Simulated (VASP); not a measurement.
# LiCuOF (P4/mmm) in VASP: notebook

The runs below take LiCuOF through single point, with r2SCAN.

All numbers are computed with VASP 6.6.1; they aren't measurements. Logs are shortened: lines on timing, memory, paths and dates and some standing lists are left out, and cuts for length are marked.

## Step 1: The structure

Symmetry: P4/mmm, No. 123, tetragonal system. The conventional cell has a = 2.655 Å, b = 2.655 Å, c = 4.988 Å, α = 90.00°, β = 90.00°, γ = 90.00°. Around Li (site symmetry 4/mmm) lie 4 F at 1.88 Å. Around Cu (site symmetry 4/mmm) lie 4 O at 1.88 Å. O (site symmetry 4/mmm) is surrounded by 4 Cu at 1.88 Å. F (site symmetry 4/mmm) has 4 Li at 1.88 Å as nearest neighbours.

The cell comes from a database or a generator and needn't be the stable form of this composition.

## Step 2: Single point, r2SCAN

File POSCAR:

```
LiCuOF
1.0
    2.6547731000      0.0000000000      0.0000000000
    0.0000000000      2.6547731000      0.0000000000
    0.0000000000      0.0000000000      4.9883930000
Li Cu O F
1 1 1 1
Direct
    0.5000000000      0.5000000000      0.5000000000
    0.0000000000      0.0000000000      0.0000000000
    0.5000000000      0.5000000000      0.0000000000
    0.0000000000      0.0000000000      0.5000000000
```

File INCAR.step1:

```
SYSTEM = LiCuOF
PREC = Accurate ; ENCUT = 520
ISMEAR = 1 ; SIGMA = 0.02
LREAL = .False. ; LASPH = .True.
NELM = 80 ; NBANDS = 22
GGA = PE ; ALGO = Normal
EDIFF = 1E-4 ; LWAVE = .True.
LCHARG = .False.
```

File INCAR.step2:

```
SYSTEM = LiCuOF
PREC = Accurate ; ENCUT = 520
EDIFF = 1E-6 ; ISMEAR = 1
SIGMA = 0.02 ; LREAL = .False.
LASPH = .True. ; NELM = 80
ALGO = Normal ; ISIF = 2
LWAVE = .False. ; LCHARG = .True.
METAGGA = R2SCAN ; LMIXTAU = .True.
LELF = .True. ; LVHAR = .True.
NBANDS = 22 ; ISTART = 1
```

File KPOINTS:

```
Automatic mesh
0
Gamma
  12 12 7
  0 0 0
```

Potentials or basis: VASP PAW PBE potentials, release 64 (Li_sv, Cu, O, F).

Launch:

```bash
> cat potpaw_PBE.64/Li_sv/POTCAR potpaw_PBE.64/Cu/POTCAR potpaw_PBE.64/O/POTCAR potpaw_PBE.64/F/POTCAR > POTCAR
> cp INCAR.step1 INCAR
> mpirun -np 1 vasp_std > vasp.out
> cp INCAR.step2 INCAR
> mpirun -np 1 vasp_std > vasp.out
```

OUTCAR:

```text
SYSTEM = LiCuOF
   PREC = Accurate
   ENCUT = 520
   EDIFF = 1E-6
   ISMEAR = 1
   LREAL = .False.
   LASPH = .True.
   NELM = 80
   ISIF = 2
   METAGGA = R2SCAN
   ISTART = 1

 ion  position               nearest neighbor table
   1  0.500  0.500  0.500-   4 1.88   4 1.88   4 1.88   4 1.88
   2  0.000  0.000  0.000-   3 1.88   3 1.88   3 1.88   3 1.88
   3  0.500  0.500  0.000-   2 1.88   2 1.88   2 1.88   2 1.88
   4  0.000  0.000  0.500-   1 1.88   1 1.88   1 1.88   1 1.88

  LATTYP: Found a simple tetragonal cell.
 ALAT       =     2.6547731000
 C/A-ratio  =     1.8790280043

  Lattice vectors:

 A1 = (   2.6547731000,   0.0000000000,   0.0000000000)
 A2 = (   0.0000000000,   2.6547731000,   0.0000000000)
 A3 = (   0.0000000000,   0.0000000000,   4.9883930000)

Analysis of symmetry for initial positions (statically):
=====================================================================
 Subroutine PRICEL returns:
 Original cell was already a primitive cell.

 Routine SETGRP: Setting up the symmetry group for a
 simple tetragonal supercell.

 Subroutine GETGRP returns: Found 16 space group operations
 (whereof 16 operations were pure point group operations)
 out of a pool of 16 trial point group operations.

The static configuration has the point symmetry D_4h.

Analysis of symmetry for dynamics (positions and initial velocities):
=====================================================================
 Subroutine PRICEL returns:
 Original cell was already a primitive cell.

 Routine SETGRP: Setting up the symmetry group for a
 simple tetragonal supercell.

 Subroutine GETGRP returns: Found 16 space group operations
 (whereof 16 operations were pure point group operations)
 out of a pool of 16 trial point group operations.

The dynamic configuration has the point symmetry D_4h.

 Subroutine INISYM returns: Found 16 space group operations
 (whereof 16 operations are pure point group operations),
 and found     1 'primitive' translations

----------------------------------------------------------------------------------------

                                     Primitive cell

  volume of cell :      35.1573

  direct lattice vectors                    reciprocal lattice vectors
     2.654773100  0.000000000  0.000000000     0.376680026  0.000000000  0.000000000
     0.000000000  2.654773100  0.000000000     0.000000000  0.376680026  0.000000000
     0.000000000  0.000000000  4.988393000     0.000000000  0.000000000  0.200465360

  length of vectors
     2.654773100  2.654773100  4.988393000     0.376680026  0.376680026  0.200465360

  position of ions in fractional coordinates (direct lattice)
     0.500000000  0.500000000  0.500000000
     0.000000000  0.000000000  0.000000000
     0.500000000  0.500000000  0.000000000
     0.000000000  0.000000000  0.500000000

  ion indices of the primitive-cell ions
   primitive index   ion index
                 1           1
                 2           2
                 3           3
                 4           4

----------------------------------------------------------------------------------------

 KPOINTS: Automatic mesh

Automatic generation of k-mesh.
 Grid dimensions read from file:
 generate k-points for:   12   12    7

 Generating k-lattice:

  Cartesian coordinates                     Fractional coordinates (reciprocal lattice)
     0.031390002  0.000000000  0.000000000     0.083333333  0.000000000  0.000000000
     0.000000000  0.031390002  0.000000000     0.000000000  0.083333333  0.000000000
     0.000000000  0.000000000  0.028637909     0.000000000  0.000000000  0.142857143

  Length of vectors
     0.031390002  0.031390002  0.028637909

  Shift w.r.t. Gamma in fractional coordinates (k-lattice)
     0.000000000  0.000000000  0.000000000

 Subroutine IBZKPT returns following result:
 ===========================================

 Found    112 irreducible k-points:

 Following reciprocal coordinates:
            Coordinates               Weight
  0.000000  0.000000  0.000000      1.000000
  0.083333  0.000000  0.000000      4.000000
  0.166667  0.000000  0.000000      4.000000
  0.250000  0.000000  0.000000      4.000000
  0.333333  0.000000  0.000000      4.000000
  0.416667  0.000000  0.000000      4.000000
[... 16 lines left out ...]
  0.333333  0.333333  0.000000      4.000000
  0.416667  0.333333  0.000000      8.000000
 [... further k-points ...]
   k-points           NKPTS =    112   k-points in BZ     NKDIM =    112   number of bands    NBANDS=     22
   number of dos      NEDOS =    301   number of ions     NIONS =      4
   total plane-waves  NPLWV =  16000
   dimension x,y,z NGX =    20 NGY =   20 NGZ =   40
   dimension x,y,z NGXF=    40 NGYF=   40 NGZF=   80
   ions per type =               1   1   1   1
   NGX,Y,Z   is equivalent  to a cutoff of  12.52, 12.52, 13.33 a.u.
   NGXF,Y,Z  is equivalent  to a cutoff of  25.05, 25.05, 26.66 a.u.
 SYSTEM =  LiCuOF
   PREC   = accura    normal or accurate (medium, high low for compatibility)
   ISTART =      1    job   : 0-new  1-cont  2-samecut
   ICHARG =      0    charge: 1-file 2-atom 10-const
   ISPIN  =      1    spin polarized calculation?
   LNONCOLLINEAR =      F non collinear calculations
   LSORBIT =      F    spin-orbit coupling
   LASPH  =      T    aspherical Exc in radial PAW
   ENCUT  =  520.0 eV  38.22 Ry    6.18 a.u.   4.94  4.94  9.28*2*pi/ulx,y,z
   NELM   =     80;   NELMIN=  2; NELMDL=  0     # of ELM steps
   EDIFF  = 0.1E-05   stopping-criterion for ELM
   LREAL  =      F    real-space projection
   EDIFFG = 0.1E-04   stopping-criterion for IOM
   NSW    =      0    number of steps for IOM
   IBRION =     -1    ionic relax: 0-MD 1-quasi-New 2-CG
   NFREE  =      0    steps in history (QN), initial steepest desc. (CG)
   ISIF   =      2    stress and relaxation
   ISYM   =      2    0-nonsym 1-usesym 2-fastsym
   POTIM  = 0.5000    time-step for ionic-motion
   TEBEG  =    0.0;   TEEND  =   0.0 temperature during run
   PSTRESS=    0.0 pullay stress
   NELECT =      27.0000    total number of electrons
   NUPDOWN=      -1.0000    fix difference up-down
   EMIN   =  10.00;   EMAX   =-10.00  energy-range for DOS
   EFERMI =   0.00;   METHOD = LEGACY
   ISMEAR =     1;   SIGMA  =   0.02  broadening in eV -4-tet -1-fermi 0-gaus
   EFERMI_NEDOS =   21; number of points for ismear=-14 and -15
   IALGO  =     38    algorithm
   IMIX   =      4    mixing-type and parameters
     AMIX     =   0.40;   BMIX     =  1.00
     AMIX_MAG =   1.60;   BMIX_MAG =  1.00
  volume/ion in A,a.u.               =       8.79        59.31
  Fermi-wavevector in a.u.,A,eV,Ry     =   1.499193  2.833064 30.580184  2.247580
  Thomas-Fermi vector in A             =   2.610855
   LORBIT       =      0    0 simple, 1 ext, 2 COOP (PROOUT), +10 PAW based schemes
   METAGGA = R2SCAN    functional components
   LHFCALC =     F    Hartree Fock is set to
   AEXX    =    0.0000 exact exchange contribution
   IVDW    =     0    specifies the selected vdW correction
   LEPSILON=     F    determine dielectric tensor
   LRPA    =     F    only Hartree local field effects (RPA)
 non-spin polarized calculation
 Methfessel and Paxton  Order N= 1 SIGMA  =   0.02
  energy-cutoff  :      520.00
  volume of cell :       35.16
 maximum number of plane-waves:       964
 NGX is ok and might be reduce to    20
   NGX =  9   NGY =  9   NGZ = 19

 number of electron      26.9999998 magnetization

 Free energy of the ion-electron system (eV)
  ---------------------------------------------------
  ext. energy  EPLUGINS =         0.00000000
  ---------------------------------------------------
  free energy    TOTEN  =       -29.52388442 eV

  energy without entropy =      -29.52383857  energy(sigma->0) =      -29.52386914

 E-fermi :   4.4823     XC(G=0): -11.8445

 val. band max:        4.4815879324   @ k =   0.4167   0.2500   0.1429
 cond. band min:       4.4956490245   @ k =   0.4167   0.2500   0.2857
 fundamental gap:      0.0140610922
 Fermi energy:         4.4822648991

 k-point     1 :       0.0000    0.0000    0.0000
  band No.  band energies     occupation
      1     -41.5189      2.00000
      2     -20.5031      2.00000
      3     -16.9018      2.00000
      4      -2.5954      2.00000
      5      -0.0225      2.00000
      6      -0.0225      2.00000
[... 14 lines left out ...]
     21      24.9798      0.00000
     22      24.9798      0.00000

 k-point     2 :       0.0833    0.0000    0.0000
  band No.  band energies     occupation
      1     -41.5157      2.00000
      2     -20.4928      2.00000
      3     -16.8352      2.00000
      4      -2.5356      2.00000
      5      -0.3684      2.00000
      6      -0.0483      2.00000
[... 14 lines left out ...]
     21      24.8599      0.00000
     22      24.9216      0.00000

 k-point     3 :       0.1667    0.0000    0.0000
  band No.  band energies     occupation
      1     -41.5070      2.00000
      2     -20.4648      2.00000
      3     -16.6465      2.00000
      4      -2.3634      2.00000
      5      -1.3240      2.00000
      6      -0.6268      2.00000
[... 14 lines left out ...]
     21      24.5278      0.00000
     22      24.9391      0.00000

 k-point     4 :       0.2500    0.0000    0.0000
  band No.  band energies     occupation
      1     -41.4951      2.00000
      2     -20.4261      2.00000
      3     -16.3714      2.00000
      4      -2.4429      2.00000
      5      -2.0993      2.00000
      6      -1.3103      2.00000
[... 14 lines left out ...]
     21      24.0695      0.00000
     22      25.6400      0.00000

 k-point     5 :       0.3333    0.0000    0.0000
  band No.  band energies     occupation
      1     -41.4831      2.00000
      2     -20.3871      2.00000
      3     -16.0723      2.00000
      4      -3.4446      2.00000
      5      -1.8245      2.00000
      6      -1.7760      2.00000
[... 14 lines left out ...]
     21      23.6219      0.00000
     22      25.5556      0.00000

 k-point     6 :       0.4167    0.0000    0.0000
  band No.  band energies     occupation
      1     -41.4744      2.00000
      2     -20.3584      2.00000
      3     -15.8349      2.00000
      4      -4.1368      2.00000
      5      -2.1407      2.00000
      6      -1.5931      2.00000
[... 14 lines left out ...]
     21      23.3239      0.00000
     22      24.6255      0.00000

 k-point     7 :       0.5000    0.0000    0.0000
  band No.  band energies     occupation
      1     -41.4711      2.00000
      2     -20.3479      2.00000
      3     -15.7434      2.00000
      4      -4.3848      2.00000
      5      -2.2472      2.00000
      6      -1.6958      2.00000
[... 324 lines left out ...]
      6      -1.2824      2.00000
[... 14 lines left out ...]
     21      20.7846      0.00000
     22      21.7994      0.00000

 k-point    21 :       0.4167    0.2500    0.0000
  band No.  band energies     occupation
      1     -41.4569      2.00000
      2     -20.1713      2.00000
      3     -15.7083      2.00000
      4      -3.3855      2.00000
      5      -2.3074      2.00000
      6      -1.5777      2.00000
[... 14 lines left out ...]
     21      21.4534      0.00000
     22      22.0313      0.00000

 k-point    22 :       0.5000    0.2500    0.0000
  band No.  band energies     occupation
      1     -41.4542      2.00000
      2     -20.1524      2.00000
      3     -15.6561      2.00000
      4      -3.4492      2.00000
      5      -2.4017      2.00000
      6      -1.6866      2.00000
[... 14 lines left out ...]
     21      22.3487      0.00000
     22      22.7449      0.00000

 k-point    23 :       0.3333    0.3333    0.0000
  band No.  band energies     occupation
      1     -41.4551      2.00000
      2     -20.1377      2.00000
      3     -15.7309      2.00000
      4      -3.0950      2.00000
      5      -2.2178      2.00000
      6      -1.3248      2.00000
[... 14 lines left out ...]
     21      20.3610      0.00000
     22      22.1172      0.00000

 k-point    24 :       0.4167    0.3333    0.0000
  band No.  band energies     occupation
      1     -41.4482      2.00000
      2     -20.0743      2.00000
      3     -15.6440      2.00000
      4      -2.9892      2.00000
      5      -2.3942      2.00000
      6      -1.5741      2.00000
[... 14 lines left out ...]
     21      20.0884      0.00000
     22      22.6408      0.00000

 [... further k-points ...]
[... 5 lines left out ...]
  --------------------------------------------------------------------------------------
  -------------------------------------------------------------------------------------
  Total        4.8723272      4.8723272      0.6830876      0.0000000      0.0000000     -0.0000000
  in kB      222.0401712    222.0401712     31.1294520      0.0000000      0.0000000     -0.0000000
  external PRESSURE =     158.4032648 kB  Pullay stress =       0.0000000 kB

 VOLUME and BASIS-vectors are now :
 -----------------------------------------------------------------------------
  energy-cutoff  :      520.00
  volume of cell :       35.16
      direct lattice vectors                 reciprocal lattice vectors
     2.654773100  0.000000000  0.000000000     0.376680026  0.000000000  0.000000000
     0.000000000  2.654773100  0.000000000     0.000000000  0.376680026  0.000000000
     0.000000000  0.000000000  4.988393000     0.000000000  0.000000000  0.200465360

 POSITION                                       TOTAL-FORCE (eV/Angst)
 -----------------------------------------------------------------------------------
      1.32739      1.32739      2.49420         0.000000      0.000000      0.000000
      0.00000      0.00000      0.00000         0.000000      0.000000      0.000000
      1.32739      1.32739      0.00000         0.000000      0.000000      0.000000
      0.00000      0.00000      2.49420         0.000000      0.000000      0.000000
 -----------------------------------------------------------------------------------
    total drift:                               -0.000000     -0.000000     -0.000000

  FREE ENERGIE OF THE ION-ELECTRON SYSTEM (eV)
  ---------------------------------------------------
  free  energy   TOTEN  =       -29.5238844235 eV

  energy  without entropy=      -29.5238385732  energy(sigma->0) =      -29.52386914
```

It took 5 min on 1 thread of AMD EPYC 7R43 (Zen 3), shared host; peak memory 0.18 GiB.

Results:

* Free energy: -29.5239 eV
* Band gap on the k mesh: none (metal or under the smearing width)

Levels at points of the mesh, in eV from the Fermi level:
```
           k point  band 10  band 11  band 12  band 13  band 14  band 15  band 16  band 17  band 18  band 19
(0.00, 0.00, 0.00)    -3.55    -2.68    -2.47    -2.35    -2.35     3.75     8.89    11.34    15.75    17.77
(0.50, 0.00, 0.00)    -2.42    -2.26    -1.69    -0.66     2.07     8.48     8.93     9.20    10.20    13.87
(0.50, 0.50, 0.00)    -3.02    -3.02    -2.25    -2.17    -1.34     7.53    12.39    12.39    13.14    13.14
```

Caveat: the cutoff is under 1.25 times the usual one of these potentials, so pressure, stress and relaxed cells hold a basis-set (Pulay) error; the PAW data sets were made with another functional, which shifts forces and pressure a little; an odd number of electrons without spin polarisation forces a metal; a magnetic or distorted state may lie lower; the run has no spin polarisation; semilocal functionals often make such compounds metallic where correlation or magnetic order opens a gap, which also shifts bond lengths. With open d or f shells a metallic result of r2SCAN can be an artefact of self-interaction; +U or a hybrid may open a gap.

## Step 3: Single point, r2SCAN

This run uses another cell than the first one, of 9.10 Å³/atom, 1.035 times its volume.

POSCAR: that of step 2 with these lines changed.

```diff
@@ -2,4 +2,4 @@
 1.0
-    2.6547731000      0.0000000000      0.0000000000
-    0.0000000000      2.6547731000      0.0000000000
+    2.7013480667      0.0000000000      0.0000000000
+    0.0000000000      2.7013480667      0.0000000000
     0.0000000000      0.0000000000      4.9883930000
```

File INCAR.step1:

```
SYSTEM = LiCuOF
PREC = Accurate
ENCUT = 520
ISMEAR = 1
SIGMA = 0.02
LREAL = .FALSE.
LASPH = .TRUE.
NELM = 80
NBANDS = 22
GGA = PE
ALGO = Normal
EDIFF = 1E-4
LWAVE = .TRUE.
LCHARG = .FALSE.
```

File INCAR.step2:

```
SYSTEM = LiCuOF
PREC = Accurate
ENCUT = 520
EDIFF = 1E-6
ISMEAR = 1
SIGMA = 0.02
LREAL = .FALSE.
LASPH = .TRUE.
NELM = 80
ALGO = Normal
ISIF = 2
LWAVE = .FALSE.
LCHARG = .FALSE.
METAGGA = R2SCAN
LMIXTAU = .TRUE.
NBANDS = 22
ISTART = 1
```

File KPOINTS:

```
Automatic mesh
0
G
  12 12 7
  0 0 0
```

Potentials or basis: VASP PAW PBE potentials, release 64 (Li_sv, Cu, O, F).

Launch:

```bash
> cat potpaw_PBE.64/Li_sv/POTCAR potpaw_PBE.64/Cu/POTCAR potpaw_PBE.64/O/POTCAR potpaw_PBE.64/F/POTCAR > POTCAR
> cp INCAR.step1 INCAR
> mpirun -np 1 vasp_std > vasp.out
> cp INCAR.step2 INCAR
> mpirun -np 1 vasp_std > vasp.out
```

Wall time 4.4 min (1 thread of AMD EPYC 7R43 (Zen 3), shared host); peak memory 0.19 GiB.

Results (log left out):

| Property | Result |
| --- | --- |
| Free energy | -29.6535 eV |
| Band gap on the k mesh | none (metal or under the smearing width) |

Levels at points of the mesh, in eV from the Fermi level:
```csv
k point,band 11,band 12,band 13,band 14,band 15,band 16,band 17,band 18
"(0.00, 0.00, 0.00)",-2.47,-2.21,-2.14,-2.14,3.63,8.99,11.11,15.53
"(0.50, 0.00, 0.00)",-2.06,-1.53,-0.56,1.98,8.67,8.80,9.12,10.40
"(0.50, 0.50, 0.00)",-2.75,-2.10,-1.95,-1.29,7.36,12.43,12.43,12.94
```

Caveat: the cutoff is under 1.25 times the usual one of these potentials, so pressure, stress and relaxed cells hold a basis-set (Pulay) error; the PAW data sets were made with another functional, which shifts forces and pressure a little; an odd number of electrons without spin polarisation forces a metal; a magnetic or distorted state may lie lower; the run has no spin polarisation; semilocal functionals often make such compounds metallic where correlation or magnetic order opens a gap, which also shifts bond lengths. With open d or f shells a metallic result of r2SCAN can be an artefact of self-interaction; +U or a hybrid may open a gap.

(Part 1 of 2 ends here.)
